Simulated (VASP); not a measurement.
# ScGa3 (Pm-3m) in VASP: relaxation of cell and atoms with r2SCAN

Aim: the relaxation of cell and atoms of ScGa3 with r2SCAN.

Program: VASP 6.6.1. These are calculated values, not measurements. Logs are shortened: lines on timing, memory, paths and dates and some standing lists are left out, and cuts for length are marked.

**1. The structure**

Symmetry: Pm-3m, No. 221, cubic system. Conventional cell: a = 4.095 Å, b = 4.095 Å, c = 4.095 Å, α = 90.00°, β = 90.00°, γ = 90.00°. Around Sc (site symmetry m-3m) lie 12 Ga at 2.90 Å. Ga (site symmetry 4/mmm) is surrounded by 4 Sc at 2.90 Å and 8 Ga at 2.90 Å.

**2. Relaxation of cell and atoms, r2SCAN**

Input file INCAR:

```
SYSTEM = ScGa3
PREC     = Accurate       ! precision mode
ENCUT    = 600            ! plane-wave cutoff, eV
EDIFF    = 1E-7           ! SCF threshold, eV
ISMEAR   = 0              ! smearing method
SIGMA    = 0.1            ! smearing width, eV
LREAL    = .False.        ! projectors in reciprocal space
LASPH    = .True.         ! aspherical terms in the spheres
NELM     = 100            ! most SCF steps
ALGO     = Normal         ! electronic algorithm
ISIF     = 3              ! what is computed and relaxed
LWAVE    = .False.        ! write WAVECAR
LCHARG   = .False.        ! write CHGCAR
METAGGA  = R2SCAN         ! meta-GGA
LMIXTAU  = .True.       
IBRION   = 2              ! ionic algorithm
NSW      = 80             ! ionic steps
EDIFFG   = -0.004         ! ionic threshold
```

Input file KPOINTS:

```
regular mesh
0
Gamma
  7 7 7
  0 0 0
```

Input file POSCAR:

```
ScGa3
1.0
    4.0950000000      0.0000000000      0.0000000000
    0.0000000000      4.0950000000      0.0000000000
    0.0000000000      0.0000000000      4.0950000000
Sc Ga
1 3
Direct
    0.0000000000      0.0000000000      0.0000000000
    0.0000000000      0.5000000000      0.5000000000
    0.5000000000      0.0000000000      0.5000000000
    0.5000000000      0.5000000000      0.0000000000
```

Potentials or basis: VASP PAW PBE potentials, release 64 (Sc_sv, Ga_d).

On the command line:

```bash
cat potpaw_PBE.64/Sc_sv/POTCAR potpaw_PBE.64/Ga_d/POTCAR > POTCAR
mpirun -np 1 vasp_std > vasp.out
```

OUTCAR:

```text
SYSTEM = ScGa3
   PREC = Accurate
   ENCUT = 600
   EDIFF = 1E-7
   ISMEAR = 0
   LREAL = .False.
   LASPH = .True.
   NELM = 100
   ISIF = 3
   METAGGA = R2SCAN
   IBRION = 2
   NSW = 80
   EDIFFG = -0.004

 ion  position               nearest neighbor table
   1  0.000  0.000  0.000-   2 2.90   3 2.90   4 2.90   2 2.90   3 2.90   2 2.90   4 2.90   2 2.90
                             3 2.90   4 2.90   3 2.90   4 2.90
   2  0.000  0.500  0.500-   1 2.90   3 2.90   4 2.90   1 2.90   4 2.90   1 2.90   3 2.90   1 2.90
                             3 2.90   4 2.90   4 2.90   3 2.90
   3  0.500  0.000  0.500-   1 2.90   2 2.90   4 2.90   1 2.90   4 2.90   2 2.90   4 2.90   4 2.90
                             1 2.90   2 2.90   1 2.90   2 2.90
   4  0.500  0.500  0.000-   1 2.90   2 2.90   3 2.90   2 2.90   3 2.90   1 2.90   3 2.90   3 2.90
                             1 2.90   2 2.90   2 2.90   1 2.90

  LATTYP: Found a simple cubic cell.
 ALAT       =     4.0950000000

  Lattice vectors:

 A1 = (   4.0950000000,   0.0000000000,   0.0000000000)
 A2 = (   0.0000000000,   4.0950000000,   0.0000000000)
 A3 = (   0.0000000000,   0.0000000000,   4.0950000000)

Analysis of symmetry for initial positions (statically):
=====================================================================
 Subroutine PRICEL returns:
 Original cell was already a primitive cell.

 Routine SETGRP: Setting up the symmetry group for a
 simple cubic supercell.

 Subroutine GETGRP returns: Found 48 space group operations
 (whereof 48 operations were pure point group operations)
 out of a pool of 48 trial point group operations.

The static configuration has the point symmetry O_h .

Analysis of symmetry for dynamics (positions and initial velocities):
=====================================================================
 Subroutine PRICEL returns:
 Original cell was already a primitive cell.

 Routine SETGRP: Setting up the symmetry group for a
 simple cubic supercell.

 Subroutine GETGRP returns: Found 48 space group operations
 (whereof 48 operations were pure point group operations)
 out of a pool of 48 trial point group operations.

The dynamic configuration has the point symmetry O_h .

 Subroutine INISYM returns: Found 48 space group operations
 (whereof 48 operations are pure point group operations),
 and found     1 'primitive' translations

----------------------------------------------------------------------------------------

                                     Primitive cell

  volume of cell :      68.6692

  direct lattice vectors                    reciprocal lattice vectors
     4.095000000  0.000000000  0.000000000     0.244200244  0.000000000  0.000000000
     0.000000000  4.095000000  0.000000000     0.000000000  0.244200244  0.000000000
     0.000000000  0.000000000  4.095000000     0.000000000  0.000000000  0.244200244

  length of vectors
     4.095000000  4.095000000  4.095000000     0.244200244  0.244200244  0.244200244

  position of ions in fractional coordinates (direct lattice)
     0.000000000  0.000000000  0.000000000
     0.000000000  0.500000000  0.500000000
     0.500000000  0.000000000  0.500000000
     0.500000000  0.500000000  0.000000000

  ion indices of the primitive-cell ions
   primitive index   ion index
                 1           1
                 2           2
                 3           3
                 4           4

----------------------------------------------------------------------------------------

 KPOINTS: regular mesh

Automatic generation of k-mesh.
 Grid dimensions read from file:
 generate k-points for:    7    7    7

 Generating k-lattice:

  Cartesian coordinates                     Fractional coordinates (reciprocal lattice)
     0.034885749  0.000000000  0.000000000     0.142857143  0.000000000  0.000000000
     0.000000000  0.034885749  0.000000000     0.000000000  0.142857143  0.000000000
     0.000000000  0.000000000  0.034885749     0.000000000  0.000000000  0.142857143

  Length of vectors
     0.034885749  0.034885749  0.034885749

  Shift w.r.t. Gamma in fractional coordinates (k-lattice)
     0.000000000  0.000000000  0.000000000

 Subroutine IBZKPT returns following result:
 ===========================================

 Found     20 irreducible k-points:

 Following reciprocal coordinates:
            Coordinates               Weight
  0.000000  0.000000  0.000000      1.000000
  0.142857  0.000000  0.000000      6.000000
  0.285714  0.000000  0.000000      6.000000
  0.428571  0.000000  0.000000      6.000000
  0.142857  0.142857  0.000000     12.000000
  0.285714  0.142857  0.000000     24.000000
[... 12 lines left out ...]
  0.428571  0.428571  0.285714     24.000000
  0.428571  0.428571  0.428571      8.000000
   k-points           NKPTS =     20   k-points in BZ     NKDIM =     20   number of bands    NBANDS=     30
   number of dos      NEDOS =    301   number of ions     NIONS =      4
   total plane-waves  NPLWV =  46656
   dimension x,y,z NGX =    36 NGY =   36 NGZ =   36
   dimension x,y,z NGXF=    72 NGYF=   72 NGZF=   72
   ions per type =               1   3
   NGX,Y,Z   is equivalent  to a cutoff of  14.62, 14.62, 14.62 a.u.
   NGXF,Y,Z  is equivalent  to a cutoff of  29.23, 29.23, 29.23 a.u.
 SYSTEM =  ScGa3
   PREC   = accura    normal or accurate (medium, high low for compatibility)
   ISTART =      0    job   : 0-new  1-cont  2-samecut
   ICHARG =      2    charge: 1-file 2-atom 10-const
   ISPIN  =      1    spin polarized calculation?
   LNONCOLLINEAR =      F non collinear calculations
   LSORBIT =      F    spin-orbit coupling
   LASPH  =      T    aspherical Exc in radial PAW
   ENCUT  =  600.0 eV  44.10 Ry    6.64 a.u.   8.18  8.18  8.18*2*pi/ulx,y,z
   NELM   =    100;   NELMIN=  2; NELMDL= -5     # of ELM steps
   EDIFF  = 0.1E-06   stopping-criterion for ELM
   LREAL  =      F    real-space projection
   EDIFFG = -.4E-02   stopping-criterion for IOM
   NSW    =     80    number of steps for IOM
   IBRION =      2    ionic relax: 0-MD 1-quasi-New 2-CG
   NFREE  =      1    steps in history (QN), initial steepest desc. (CG)
   ISIF   =      3    stress and relaxation
   ISYM   =      2    0-nonsym 1-usesym 2-fastsym
   POTIM  = 0.5000    time-step for ionic-motion
   TEBEG  =    0.0;   TEEND  =   0.0 temperature during run
   PSTRESS=    0.0 pullay stress
   NELECT =      50.0000    total number of electrons
   NUPDOWN=      -1.0000    fix difference up-down
   EMIN   =  10.00;   EMAX   =-10.00  energy-range for DOS
   EFERMI =   0.00;   METHOD = LEGACY
   ISMEAR =     0;   SIGMA  =   0.10  broadening in eV -4-tet -1-fermi 0-gaus
   EFERMI_NEDOS =   21; number of points for ismear=-14 and -15
   IALGO  =     38    algorithm
   IMIX   =      4    mixing-type and parameters
     AMIX     =   0.40;   BMIX     =  1.00
     AMIX_MAG =   1.60;   BMIX_MAG =  1.00
  volume/ion in A,a.u.               =      17.17       115.85
  Fermi-wavevector in a.u.,A,eV,Ry     =   1.472802  2.783192 29.513005  2.169145
  Thomas-Fermi vector in A             =   2.587772
   LORBIT       =      0    0 simple, 1 ext, 2 COOP (PROOUT), +10 PAW based schemes
   METAGGA = R2SCAN    functional components
   LHFCALC =     F    Hartree Fock is set to
   AEXX    =    0.0000 exact exchange contribution
   IVDW    =     0    specifies the selected vdW correction
   LEPSILON=     F    determine dielectric tensor
   LRPA    =     F    only Hartree local field effects (RPA)
 conjugate gradient relaxation of ions
 non-spin polarized calculation
 Gauss-broadening in eV      SIGMA  =   0.10
  energy-cutoff  :      600.00
  volume of cell :       68.67
 maximum number of plane-waves:      2308
 NGX is ok and might be reduce to    36
   NGX = 17   NGY = 17   NGZ = 17

--------------------------------------- Ionic step        1  -------------------------------------------

 number of electron      50.0000020 magnetization

 Free energy of the ion-electron system (eV)
  ---------------------------------------------------
  ext. energy  EPLUGINS =         0.00000000
  ---------------------------------------------------
  free energy    TOTEN  =       -47.75172872 eV

  energy without entropy =      -47.73346138  energy(sigma->0) =      -47.74259505

------------------------ aborting loop because EDIFF is reached ----------------------------------------

  FORCE on cell =-STRESS in cart. coord.  units (eV):
  Direction    XX          YY          ZZ          XY          YZ          ZX
  --------------------------------------------------------------------------------------
  -------------------------------------------------------------------------------------
  Total       -0.4937266     -0.4937266     -0.4937266      0.0000000      0.0000000      0.0000000
  in kB      -11.5195473    -11.5195473    -11.5195473      0.0000000      0.0000000      0.0000000
  external PRESSURE =     -11.5195473 kB  Pullay stress =       0.0000000 kB
[... 61 lines left out ...]
  energy  without entropy=      -47.7394952930  energy(sigma->0) =      -47.74768912

--------------------------------------- Ionic step        3  -------------------------------------------

 number of electron      50.0000020 magnetization

 Free energy of the ion-electron system (eV)
  ---------------------------------------------------
  ext. energy  EPLUGINS =         0.00000000
  ---------------------------------------------------
  free energy    TOTEN  =       -47.75592886 eV

  energy without entropy =      -47.73932799  energy(sigma->0) =      -47.74762842

 E-fermi :   6.5559     XC(G=0): -12.7078

 val. band max:        6.5490386109   @ k =   0.4286   0.4286   0.1429
 cond. band min:       6.5579459360   @ k =   0.2857   0.1429   0.1429
 fundamental gap:      0.0089073251
 Fermi energy:         6.5558510536

 k-point     1 :       0.0000    0.0000    0.0000
  band No.  band energies     occupation
      1     -44.8517      2.00000
      2     -22.5696      2.00000
      3     -22.5696      2.00000
      4     -22.5696      2.00000
      5      -9.1674      2.00000
      6      -9.1537      2.00000
[... 680 lines left out ...]
  FREE ENERGIE OF THE ION-ELECTRON SYSTEM (eV)
  ---------------------------------------------------
  free  energy   TOTEN  =       -47.7559288598 eV

  energy  without entropy=      -47.7393279886  energy(sigma->0) =      -47.74762842

 reached required accuracy - stopping structural energy minimisation
```

It took 4.2 min on 1 thread of Intel Xeon 6975P-C (Granite Rapids), shared host; peak memory 0.24 GiB.

Results:

```yaml
Free_energy: -47.7559 eV
Relaxed_volume: 16.90 Å³/atom
Relaxed_cell: a = 4.073 Å, b = 4.073 Å, c = 4.073 Å, α = 90.00°, β = 90.00°, γ = 90.00°
Space_group_after_relaxing_to_0.05_Å: Pm-3m (No. 221)
Energy_gained_by_relaxing: 1.1 meV/atom
Ionic_steps: 3
Pressure_after_relaxing: 0.0 GPa
Band_gap_on_the_k_mesh: none (metal or under the smearing width)
```

Step by step:
```csv
step,energy change (eV),largest force (eV/Å),pressure (GPa),volume (Å³)
1,0.0000,0.0000,-1.15,68.67
2,-0.0042,0.0000,0.18,67.45
3,-0.0042,0.0000,0.03,67.58
```

Final structure:
```cif
data_structure
_symmetry_space_group_name_H-M 'P 1'
_symmetry_Int_Tables_number 1
_cell_length_a 4.0733
_cell_length_b 4.0733
_cell_length_c 4.0733
_cell_angle_alpha 90.000
_cell_angle_beta 90.000
_cell_angle_gamma 90.000
_cell_volume 67.58
loop_
_atom_site_label
_atom_site_type_symbol
_atom_site_fract_x
_atom_site_fract_y
_atom_site_fract_z
_atom_site_occupancy
Sc1 Sc 0.00000 0.00000 0.00000 1
Ga1 Ga 0.00000 0.50000 0.50000 1
Ga2 Ga 0.50000 0.00000 0.50000 1
Ga3 Ga 0.50000 0.50000 0.00000 1
```

Caveat: the PAW data sets were made with another functional, which shifts forces and pressure a little.
